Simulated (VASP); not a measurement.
# The (0 1 0) face of SnS in VASP

Aim: model the (0 1 0) face of SnS by a slab and find how far its highest filled level lies below the vacuum. The start is a cell from a database of measured crystal structures.

Program: VASP 6.6.1. Level of theory: PBEsol; plane waves and PAW (Sn_d, S), in the first sound run; inputs show where later runs differ. Results are calculated unless marked as measured.

The database entry behind the starting cell lists a temperature of 905 K, so it need not match the best structure at ambient conditions.

## 1. Set-up

The structure is orthorhombic, space group Cmcm (No. 63). The conventional cell has a = 4.148 Å, b = 11.480 Å, c = 4.177 Å, α = 90.00°, β = 90.00°, γ = 90.00°. Nearest to Sn lie 5 S at 2.63 to 2.96 Å. Nearest to S lie 5 Sn at 2.63 to 2.96 Å. Farther neighbours and most contacts between anions are not listed.

## 2. The bulk reference

The surface energy counts from the bulk crystal, run with the slab's cutoff and functional on a dense mesh.

INCAR reads:

```
SYSTEM = SnS
PREC = Normal
ENCUT = 300
EDIFF = 1E-05
NELM = 120
ISMEAR = 0
SIGMA = 0.05
LREAL = .FALSE.
ALGO = Fast
GGA = PS
NBANDS = 26
LORBIT = 11
LWAVE = .FALSE.
LCHARG = .FALSE.
KPAR = 2
```

POSCAR reads:

```
SnS
1.0
    2.0740000000     -5.7400000000      0.0000000000
    2.0740000000      5.7400000000      0.0000000000
    0.0000000000      0.0000000000      4.1770000000
Sn S
2 2
Direct
    0.1200000000      0.8800000000      0.7500000000
    0.8800000000      0.1200000000      0.2500000000
    0.3490000000      0.6510000000      0.7500000000
    0.6510000000      0.3490000000      0.2500000000
```

KPOINTS reads:

```
Automatic mesh
0
Gamma
11 11 10
0 0 0
```

The projector-augmented-wave data sets are Sn_d and S (PBE family, release 64).

Launch:

```bash
$ mpirun -np 2 vasp_std
```

Output:

```text
[banner, memory and clock lines left out]
running    2 mpi-ranks, on    1 nodes
 distrk:  each k-point on    1 cores,    2 groups
 distr:  one band on    1 cores,    1 groups

 POSCAR found type information on POSCAR SnS
 POSCAR found :  2 types and       4 ions
|                                                                             |
|               ----> ADVICE to this user running VASP <----                  |
|                                                                             |
|     You enforced a specific xc type in the INCAR file but a different       |
|     [... a line on the potential file left out ...]
|     I HOPE YOU KNOW WHAT YOU ARE DOING!                                     |
|                                                                             |

 LDA part: xc-table for (Slater+PW92), standard interpolation
 POSCAR, INCAR and KPOINTS ok, starting setup
 FFT: planning ... GRIDC
 FFT: planning ... GRID_SOFT
 FFT: planning ... GRID
 WAVECAR not read
 entering main loop
       N       E                     dE             d eps       ncg     rms          rms(c)
DAV:   1     0.294580922452E+03    0.29458E+03   -0.14880E+04 11352   0.145E+03
DAV:   2     0.172996617570E+02   -0.27728E+03   -0.27183E+03 12040   0.377E+02
DAV:   3    -0.183182963192E+02   -0.35618E+02   -0.34871E+02 13904   0.137E+02
DAV:   4    -0.196411908502E+02   -0.13229E+01   -0.13184E+01 13012   0.284E+01
DAV:   5    -0.196783366652E+02   -0.37146E-01   -0.37126E-01 15440   0.468E+00    0.684E+00
RMM:   6    -0.190369240806E+02    0.64141E+00   -0.10660E+00 13844   0.522E+00    0.444E+00
RMM:   7    -0.190318758803E+02    0.50482E-02   -0.32764E-01 13812   0.227E+00    0.224E+00
RMM:   8    -0.190267985260E+02    0.50774E-02   -0.51107E-02 14164   0.191E+00    0.294E-01
RMM:   9    -0.190258007724E+02    0.99775E-03   -0.20498E-02 16229   0.869E-01    0.176E-01
RMM:  10    -0.190261323443E+02   -0.33157E-03   -0.40896E-03 18484   0.408E-01    0.180E-01
RMM:  11    -0.190261320020E+02    0.34231E-06   -0.29320E-04 15474   0.104E-01    0.981E-02
RMM:  12    -0.190261027439E+02    0.29258E-04   -0.26825E-04 14203   0.106E-01    0.200E-02
RMM:  13    -0.190261068047E+02   -0.40608E-05   -0.41114E-05 13076   0.499E-02
   1 F= -.19026107E+02 E0= -.19026107E+02  d E =-.637683E-15
```

It took 50 s on 2 MPI ranks of AMD EPYC 9R14 (Zen 4), shared host; peak memory 0.53 GiB; 98 s of CPU time.

The logs omit lines about the potential files and the build; timing stands in the text.

From OUTCAR (step 2):

```text
ion  position               nearest neighbor table
   1  0.120  0.880  0.750-   3 2.63   4 2.96   4 2.96   4 2.96   4 2.96   2 3.46   2 3.46
   2  0.880  0.120  0.250-   4 2.63   3 2.96   3 2.96   3 2.96   3 2.96   1 3.46   1 3.46
   3  0.349  0.651  0.750-   1 2.63   2 2.96   2 2.96   2 2.96   2 2.96
   4  0.651  0.349  0.250-   2 2.63   1 2.96   1 2.96   1 2.96   1 2.96

  LATTYP: Found a base centered orthorhombic cell.
 ALAT       =     4.1480000000
 B/A-ratio  =     2.7675988428
 C/A-ratio  =     1.0069913211

 Subroutine GETGRP returns: Found  8 space group operations
 (whereof  4 operations were pure point group operations)

The static configuration has the point symmetry C_2h.
 The point group associated with its full space group is D_2h.

 Found    216 irreducible k-points:

   k-points           NKPTS =    216   k-points in BZ     NKDIM =    216   number of bands    NBANDS=     26

   dimension x,y,z NGX =    28 NGY =   28 NGZ =   18
   dimension x,y,z NGXF=    56 NGYF=   56 NGZF=   36

   ENCUT  =  300.0 eV  22.05 Ry    4.70 a.u.   8.62  8.62  5.90*2*pi/ulx,y,z

   NELECT =      40.0000    total number of electrons

 k-points in reciprocal lattice and weights: Automatic mesh
   0.00000000  0.00000000  0.00000000       0.001
   0.09090909 -0.00000000  0.00000000       0.003
   0.18181818  0.00000000  0.00000000       0.003
   0.27272727 -0.00000000  0.00000000       0.003
   0.36363636 -0.00000000  0.00000000       0.003
   0.45454545  0.00000000  0.00000000       0.003
   0.09090909  0.09090909  0.00000000       0.002
   0.18181818  0.09090909  0.00000000       0.003
   0.27272727  0.09090909  0.00000000       0.003
[...]
0.45454545  0.45454545  0.50000000       0.002
  -0.45454545  0.45454545  0.50000000       0.002

 average (electrostatic) potential at core
       1-100.8715       2-100.8715       3 -85.4676       4 -85.4676

 E-fermi :   5.9272

 k-point     1 :       0.0000    0.0000    0.0000
  band No.  band energies     occupation
    ...
     16       2.2308      2.00000
     17       2.6679      2.00000
     18       3.5165      2.00000
     19       4.0014      2.00000
     20       5.1617      2.00000
     21       9.4530      0.00000
     22       9.5657      0.00000
     23       9.7294      0.00000
     24      10.0656      0.00000
     25      10.7950      0.00000
    ...

 k-point     2 :       0.0909   -0.0000    0.0000
  band No.  band energies     occupation
    ...
     16       2.2996      2.00000
     17       2.7711      2.00000
     18       3.8005      2.00000
     19       4.0275      2.00000
     20       5.1505      2.00000
     21       8.7527      0.00000
     22       9.6190      0.00000
     23       9.8030      0.00000
     24      10.2926      0.00000
     25      10.5018      0.00000
    ...

 k-point     3 :       0.1818    0.0000    0.0000
  band No.  band energies     occupation
    ...
     16       2.5016      2.00000
     17       3.0428      2.00000
     18       4.0949      2.00000
     19       4.3719      2.00000
     20       5.1145      2.00000
     21       7.8797      0.00000
     22       9.0849      0.00000
     23       9.6754      0.00000
     24       9.9479      0.00000
     25      10.2640      0.00000
    ...

  Total       -3.2006812     -2.3261350     -3.2197485      0.0000000      0.0000000      0.0000000
  in kB      -51.5629652    -37.4740286    -51.8701400      0.0000000      0.0000000      0.0000000
  external PRESSURE =     -46.9690446 kB  Pullay stress =       0.0000000 kB

  energy-cutoff  :      300.00
  volume of cell :       99.45
      direct lattice vectors                 reciprocal lattice vectors
     2.074000000 -5.740000000  0.000000000     0.241080039 -0.087108014  0.000000000
     2.074000000  5.740000000  0.000000000     0.241080039  0.087108014  0.000000000
     0.000000000  0.000000000  4.177000000     0.000000000  0.000000000  0.239406272

 POSITION                                       TOTAL-FORCE (eV/Angst)
 -----------------------------------------------------------------------------------
      2.07400      4.36240      3.13275         0.000000     -0.485993      0.000000
      2.07400     -4.36240      1.04425         0.000000      0.485993     -0.000000
      2.07400      1.73348      3.13275         0.000000      0.082610      0.000000
      2.07400     -1.73348      1.04425         0.000000     -0.082610      0.000000
 -----------------------------------------------------------------------------------
    total drift:                                0.000000      0.000000      0.000000

  FREE ENERGIE OF THE ION-ELECTRON SYSTEM (eV)
  ---------------------------------------------------
  free  energy   TOTEN  =       -19.0261068047 eV

  energy  without entropy=      -19.0261068047  energy(sigma->0) =      -19.02610680

 total charge
# of ion       s       p       d       tot
------------------------------------------
    1        1.354   0.675   9.992  12.020
    2        1.354   0.675   9.992  12.020
    3        1.349   2.297   0.000   3.646
    4        1.349   2.297   0.000   3.646
--------------------------------------------------
tot          5.405   5.943  19.984  31.331

[... 3 further parts left out ...]
```

The gap is read on the k-mesh alone, so it is an upper bound where the band edges lie off the mesh. The PAW data sets were made with PBE, which is usual practice but a small mismatch for other functionals.

This step gave:

* electronic cycles: 13
* electrons: 40
* free energy (TOTEN): -19.03 eV
* Fermi energy: 5.927 eV
* metallic: no
* gap on the k-mesh: 0.6746 eV
* least direct gap on the k-mesh: 0.6809 eV

Force by atom:

| atom | x (eV/Å) | y (eV/Å) | z (eV/Å) | size |
| --- | --- | --- | --- | --- |
| Sn1 | 0.000 | -0.486 | 0.000 | 0.486 |
| Sn2 | 0.000 | 0.486 | 0.000 | 0.486 |
| S3 | 0.000 | 0.083 | 0.000 | 0.083 |
| S4 | 0.000 | -0.083 | 0.000 | 0.083 |

Energy at zero smearing: -19.02611 eV.

[end of part 1 of 5]

[Lines on the potential files, build, host, timing and source positions are cut from VASP's logs without a mark.]

[Logs are printed without paths, hosts, clocks, repeated set-up lines and the standing remarks that a program may print on its own settings, such as how far it seeks lower states.]

[Hosts, paths, dates, database ids (printed as entryN), source tags and the programs' standing remarks are cut or masked in the printed files.]

[Runs that stopped without an error message from VASP are left out.]

[In band tables of VASP the shares of atoms and orbitals are scaled to a sum of 1 inside the atoms' spheres.]
